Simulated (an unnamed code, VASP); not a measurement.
# Cross-check of Fe (Iron-alpha) between VASP and the unnamed code, part 2 of 2

Wanted: the spread between two codes on one cell, functional and k mesh. The cell is taken from a series of VASP runs on this material, whose earlier steps may have relaxed, scaled or displaced it; both programs get it as it stands.

VASP 6.6.1 and the unnamed code.

So far: Starting point; VASP: relaxation of cell and atoms, PBE with D3(BJ).

## (3) the unnamed code: relaxation of cell and atoms, PBE with D3(BJ)

Level of this step: the unnamed code beside VASP: Kohn-Sham DFT, plane waves, PBE with D3(BJ) (unnamed code).

The unnamed code runs on its default PAW (the set named soft_2) files.

The same cell, functional, mesh and smearing now go to the unnamed code, which takes its cutoff from its data sets.

input.yaml reads:

```yaml
crystal:
  lattice:
    - [-1.3993069448, 1.3993069448, 1.3993069448]
    - [1.3993069448, -1.3993069448, 1.3993069448]
    - [1.3993069448, 1.3993069448, -1.3993069448]
  atoms:
    - { symbol: Fe, position: [0.0, 0.0, 0.0], spin: 2.25 }
hamiltonian:
  xc: pbe
  pseudopotentials: { kind: paw }
  dispersion: d3bj
magnetization:
  spin_polarized: true
kpoints:
  mp_grid: { grid: [10, 10, 10] }
scf:
  occupations: { method: methfessel_paxton, width: 0.2 }
relax:
  f_tol: 0.01
  max_steps: 60
  cell: { stress_tol: 0.05 }
output:
  forces: true
  stress: true
```

Started as:

```bash
> dft run input.yaml --threads 4 --pin off --max-ram 9216MiB --backend cpu --events-out ev --progress --plain --runs-dir out
```

Numbers of over 12 decimals in the logs are rounded to 6 here.

Log:

```text
Engine: dft, aarch64-unknown-linux-gnu
Pseudopotentials: kind: paw
Pseudopotential: Fe, paw, valence charge 16, recommended cutoff 420 eV (normal), Fe.paw
Functional definition: PBE
  parameter kappa = 0.804
  parameter beta = 0.066725
  exchange = pbe_x(kappa = kappa, mu = beta*pi^2/3)
  correlation = pbe_c(beta = beta)
Crystal: 1 atoms, lattice volume = 10.960 Å³
Basis set: ecut = 420 eV, 201 PW (Γ), exchange–correlation on 36×36×36 points (8 copies of the dense FFT grid, shifted against one another)
Bands: 14, of which v1, the nominal top of the filled ones, is band 8 counted from 1 (7 counted from 0)
Symmetry: 48 space group operations
Space group: Im-3m (ITA 229), of the structure as read, at distance tolerance 2.2e-5 Å
Magnetic group: BNS 229.140 (UNI 1642), of the structure as read, at distance tolerance 2.2e-5 Å
k-points: 47 of 1000
Non-local potential: Fe, projectors of the file, l = 0: 3, l = 1: 2, l = 2: 3, l = 3: 1
PAW form: soft (Blöchl's): semilocal exchange-correlation on the pseudo side does not see the compensation charge
PAW one-centre angular grid: Fe, 590 points (default); XC on 64 Gauss nodes
Initial density: superposition of atomic densities (chi_scale 0.1, normalization cell)
Starting moments: Σ|m| = 2.25 μB on 1 of 1 site
Initial wavefunctions: pseudopotential atomic-orbital guess
Functional: x = pbe(κ = 0.804, μ = 0.219515), c = pbe(β = 0.066725)
SCF iter   1: F=—  HF=-4480.936491 eV  |F-HF|=—  |Δ(HF+E_count)|=         —  Δρ=9.88e-2 (↑6.55e-2 ↓9.88e-2)  dr2=1.80e0  dr2_m=8.32e-2  M=2.078 μB ∫|m|=2.105 μB  β_m=0.30  ethr=3.10e-3  ⟨swp⟩=4.8  Hψ=6246  notcnv=0
Mixer restart at iter 1: flushing history
preconditioner: auto → none  [metal: Δε(μ)=0.034 eV  Ē_g=14.814 eV  σ=0.200 eV  W_gap=0.10  n_scr=0 (ndim 8)  ℏωp=31.7 eV  f_vac=0.000  D(μ)=0.82/eV (n_scr^D=12)]
SCF iter   2: F=—  HF=-4480.196525 eV  |F-HF|=—  |Δ(HF+E_count)|=   7.40e-1  Δρ=4.07e-2 (↑4.07e-2 ↓2.53e-2)  dr2=3.21e-2  dr2_m=9.67e-2  M=2.120 μB ∫|m|=2.174 μB  β_m=0.29  ethr=3.10e-3  ⟨swp⟩=3.2  Hψ=3303  notcnv=0  defer=103
SCF iter   3: F=—  HF=-4480.441563 eV  |F-HF|=—  |Δ(HF+E_count)|=         —  Δρ=2.66e-2 (↑2.66e-2 ↓2.34e-2)  dr2=4.90e-3  dr2_m=5.91e-2  M=2.123 μB ∫|m|=2.188 μB  β_m=0.29  ethr=2.01e-4  ⟨swp⟩=2.6  Hψ=2614  notcnv=0  defer=101
Mixer restart at iter 3: flushing history
SCF iter   4: F=—  HF=-4480.606420 eV  |F-HF|=—  |Δ(HF+E_count)|=   1.65e-1  Δρ=2.04e-2 (↑2.04e-2 ↓1.72e-2)  dr2=3.99e-3  dr2_m=3.35e-2  M=2.123 μB ∫|m|=2.196 μB  β_m=0.65  ethr=3.06e-5  ⟨swp⟩=2.0  Hψ=2302  notcnv=0  defer=102
SCF iter   5: F=—  HF=-4480.858542 eV  |F-HF|=—  |Δ(HF+E_count)|=   2.52e-1  Δρ=4.38e-3 (↑4.38e-3 ↓1.63e-3)  dr2=1.63e-3  dr2_m=6.49e-4  M=2.115 μB ∫|m|=2.223 μB  β_m=0.82  ethr=2.49e-5  ⟨swp⟩=2.1  Hψ=2552  notcnv=0  defer=104
SCF iter   6: F=—  HF=-4480.863460 eV  |F-HF|=—  |Δ(HF+E_count)|=   4.92e-3  Δρ=3.47e-3 (↑3.47e-3 ↓1.84e-3)  dr2=1.97e-3  dr2_m=7.06e-5  M=2.111 μB ∫|m|=2.227 μB  β_m=0.56  ethr=1.02e-5  ⟨swp⟩=2.5  Hψ=2396  notcnv=0  defer=101
SCF iter   7: F=—  HF=-4480.863169 eV  |F-HF|=—  |Δ(HF+E_count)|=   2.92e-4  Δρ=3.09e-4 (↑1.95e-4 ↓3.09e-4)  dr2=8.76e-7  dr2_m=6.16e-6  M=2.114 μB ∫|m|=2.229 μB  β_m=0.62  ethr=1.02e-5  ⟨swp⟩=2.4  Hψ=1831  notcnv=0  defer=103
SCF iter   8: F=—  HF=-4480.863170 eV  |F-HF|=—  |Δ(HF+E_count)|=   8.28e-7  Δρ=1.86e-4 (↑6.03e-5 ↓1.86e-4)  dr2=2.89e-6  dr2_m=9.32e-7  M=2.114 μB ∫|m|=2.229 μB  β_m=0.81  ethr=5.47e-9  ⟨swp⟩=2.1  Hψ=2112  notcnv=0  defer=103
SCF iter   9: F=—  HF=-4480.855627 eV  |F-HF|=—  |Δ(HF+E_count)|=         —  Δρ=1.86e-3 (↑1.86e-3 ↓1.59e-3)  dr2=5.52e-6  dr2_m=3.00e-4  M=2.127 μB ∫|m|=2.243 μB  β_m=0.81  ethr=5.47e-9  ⟨swp⟩=2.6  Hψ=2045  notcnv=0  defer=103
Mixer restart at iter 9: flushing history
iteration 9: the input's own smearing fills from here on; a Gaussian of 0.2 eV has filled iterations ahead of it
SCF iter  10: F=—  HF=-4480.855700 eV  |F-HF|=—  |Δ(HF+E_count)|=   7.27e-5  S|Δr|=    0.00e0  Δρ=8.73e-4 (↑4.10e-4 ↓8.73e-4)  dr2=1.70e-5  dr2_m=4.04e-5  M=2.129 μB ∫|m|=2.245 μB  β_m=0.91  ethr=5.47e-9  ⟨swp⟩=2.5  Hψ=2095  notcnv=0  defer=103
SCF iter  11: F=—  HF=-4480.855785 eV  |F-HF|=—  |Δ(HF+E_count)|=   8.49e-5  S|Δr|=    0.00e0  Δρ=1.34e-3 (↑1.34e-3 ↓7.20e-4)  dr2=2.83e-4  dr2_m=9.99e-6  M=2.130 μB ∫|m|=2.247 μB  β_m=0.60  ethr=5.47e-9  ⟨swp⟩=3.1  Hψ=2732  notcnv=0  defer=103  recentre
SCF iter  12: F=—  HF=-4480.855709 eV  |F-HF|=—  |Δ(HF+E_count)|=   7.60e-5  S|Δr|=    0.00e0  Δρ=6.37e-5 (↑3.76e-5 ↓6.37e-5)  dr2=5.79e-8  dr2_m=2.51e-7  M=2.129 μB ∫|m|=2.247 μB  β_m=0.80  ethr=6.25e-10  ⟨swp⟩=2.9  Hψ=5409  notcnv=0
SCF iter  13: F=-4480.855709 eV  HF=-4480.855709 eV  |F-HF|=3.92e-9  |Δ(HF+E_count)|=   2.98e-7  S|Δr|=    0.00e0  Δρ=1.45e-5 (↑1.45e-5 ↓1.09e-5)  dr2=8.98e-10  dr2_m=1.61e-8  M=2.130 μB ∫|m|=2.247 μB  ethr=3.62e-10  ⟨swp⟩=4.0  Hψ=3456  notcnv=0
SCF 1 converged in 13 iterations: F = -4480.855709 eV  dr2 = 8.98e-10
  greatest PAW one-centre occupation: 1.001 electrons in one spin orbital (limit 2), on the Fe atom at site 0 (counted from 0), in its partial waves of l = 1
relax step   1: F+E_penalty+E_count = -4480.85570935 eV  Δ(F+E_penalty+E_count) = +0.000e0 eV  max|allowed force component| = 0.000e0 eV/Å  Δτ_max = 0.0000 Å  P = +2.037 GPa  Ω = 10.960 Å³  (13 SCF iters, dr2 threshold 1.00e-7 eV, accepted)
[...]
relax step   2: F+E_penalty+E_count = -4480.85617555 eV  Δ(F+E_penalty+E_count) = -4.662e-4 eV  max|allowed force component| = 0.000e0 eV/Å  Δτ_max = 0.0000 Å  P = +0.762 GPa  Ω = 11.017 Å³  energy of the carried Pulay correction = -3.685e-5 eV  (5 SCF iters, dr2 threshold 1.00e-7 eV, accepted)
[...]
relax step   3: F+E_penalty+E_count = -4480.85623656 eV  Δ(F+E_penalty+E_count) = -6.101e-5 eV  max|allowed force component| = 0.000e0 eV/Å  Δτ_max = 0.0000 Å  P = +0.005 GPa  Ω = 11.052 Å³  energy of the carried Pulay correction = -5.897e-5 eV  (4 SCF iters, dr2 threshold 1.00e-7 eV, accepted)
[...]
relax step   4: F+E_penalty+E_count = -4480.85628547 eV  Δ(F+E_penalty+E_count) = -4.891e-5 eV  max|allowed force component| = 0.000e0 eV/Å  Δτ_max = 0.0000 Å  P = +0.010 GPa  Ω = 11.052 Å³  stress off target by 9.71e-3 GPa  SCF on the basis re-selected at this cell (its energy is not comparable with the rows above)  (5 SCF iters)
basis re-selected at this cell: Δ(F+E_penalty+E_count) = -4.891e-5 eV, ΔP = +0.004 GPa vs the last step (what re-selecting the basis moved, of the pressure what is left beyond the Pulay correction that the steps carried, after the strain that the cell walked since its last selection, with what the two solves' SCF thresholds leave and, on support functions, any second-order correction that the steps lacked; it is no measure of the basis error at this ecutwfc). This SCF's stress stands 9.71e-3 GPa from its target on what of the cell is left free (relax.cell.stress_tol is 5.00e-2 GPa) and its largest allowed force component is 0.00e0 eV/Å (relax.f_tol is 1.00e-2 eV/Å): [rest of the remark cut]
SCF converged after 5 iterations
Stability not checked: this state was not tested for a lower state beside it, because cold or Methfessel-Paxton smearing, or corrected tetrahedra, fill the levels in a way that the test cannot read (fill_not_monotonic; see scf.lower_state_search)
Magnetization: 2.1314 μB (9.0657 up, 6.9343 down)
Absolute magnetization: 2.2527 μB (∫|ρ↑−ρ↓|, with the PAW one-centre terms)
Spin contamination: 0.0352 ħ² per cell (⟨S²⟩ above its minimum at these occupations)
Per-site moments (μB) at R_I (Å): [(2.181034, 1.002567)]
Free energy (F): -4480.856285 eV
Harris-Foulkes:  -4480.856285 eV  (|F-HF|=1.82e-12)
Internal energy: -4480.855349 eV  (E = F + TS)
E sigma→0 (E₀):  -4480.856051 eV
Entropy (-TS):   -0.000936 eV (-0.936 meV/atom)
Fermi energy:    19.250032 eV
--- Per-component energies (eV) ---
  E_band       = -202.319668
  E_kinetic    = 351.416089
  E_local      = -2030.008231  (includes V_loc(G=0)·N_el)
  E_nonlocal   = 218.000732
  E_hartree    = 854.521231
  E_xc         = -118.259273
  E_vxc        = -152.308841  (∫ρ·V_xc dr)
  E_paw        = -1366.075768  (= ΣΔE_a)
  E_vpaw       = -298.462738  (= ΣTr[D̂ρ^β])
  E_aug_tail   = 0.000922  (compensation charges beyond the density's cutoff)
  E_ewald      = -2390.083118
  E_disp       = -0.367933  (pairwise vdW)
  E_smearing   = -0.000936  (= −TS)
  E_closure    = -0.000000  (closes the sum)
  Σ components = -4480.856285   (vs F -4480.856285, Δ=0.00e0)
--- Forces (eV/Å), atoms counted from 1 ---
  atom   1  Fe    -0.00000000     0.00000000     0.00000000
  max |Σ_I F_I| component: 1.77e-31 eV/Å
--- Stress (GPa, compression-positive) ---
        0.009705       0.000000       0.000000
       -0.000000       0.009705      -0.000000
       -0.000000      -0.000000       0.009705
  P = ⅓ Tr σ = 0.0097 GPa (0.097 kbar)
--- Relaxed structure (3 steps of the walk, 3 accepted, 1 SCFs on fresh bases) ---
  F+E_penalty+E_count = -4480.85628547 eV   max|allowed force component| = 0.000e0 eV/Å   (the final SCF, on the basis selected at the relaxed cell)
  cell:  # Å, volume = 11.0521 Å³
    - [-1.403229, 1.403229, 1.403229]
    - [1.403229, -1.403229, 1.403229]
    - [1.403229, 1.403229, -1.403229]
  atoms:
    - { symbol: Fe, position: [0.0, 0.0, 0.0] }
```

Run time: 2.7 s. Hardware: 4 threads of Arm Neoverse N1, shared host; peak memory 0.27 GiB; 8.1 s of CPU time.

## (4) Differences

Known differences besides the potentials themselves: both relaxations stop at a tolerance, which leaves soft axes loose, and VASP keeps its plane-wave basis; the data sets hold 16 valence electrons in the unnamed code (default PAW (the set named soft_2) files) and 8 in VASP; the cutoff is 420 eV in the unnamed code and 400 eV in VASP; the unnamed code adds a Pulay correction to the stress that steers its cell, VASP none; site moments are counted in spheres of each program's own size. Total energies have different zeros and are not compared.

Compared:

```csv
quantity,unnamed code,VASP,difference
volume (Å³),11.05,11.00,+0.48 %
"edge a after relaxation, in the typed setting (Å)",2.430,2.427,+0.16 %
total moment (μB),2.13,2.13,0.00
moment on Fe1 (μB),2.18,2.12,+0.06
```

The walks stopped with 0.01 GPa left in the unnamed code and -0.01 GPa in VASP; each walk ends within a tolerance, so the volume difference is uncertain by about these residues over the bulk modulus, most in soft cells.

## (5) Results

```
difference in volume (relaxation of cell and atoms, PBE with D3(BJ)) : 0.48 %
```

In words: The difference in volume is 0.48 % (relaxation of cell and atoms, PBE with D3(BJ)), within the 1.2 % picked in this series as the mark of a large difference, as far as the stopping tolerances let one tell. Such differences can come from data sets, numerical settings and the points named under the comparisons, not from the functional's error against experiment.

[Lines on the potential files, build, host, timing and source positions are cut from VASP's logs without a mark.]

[Logs are printed without paths, hosts, clocks, repeated set-up lines and the standing remarks that a program may print on its own settings, such as how far it seeks lower states.]

[Hosts, paths, dates, database ids (printed as entryN), source tags and the programs' standing remarks are cut or masked in the printed files.]
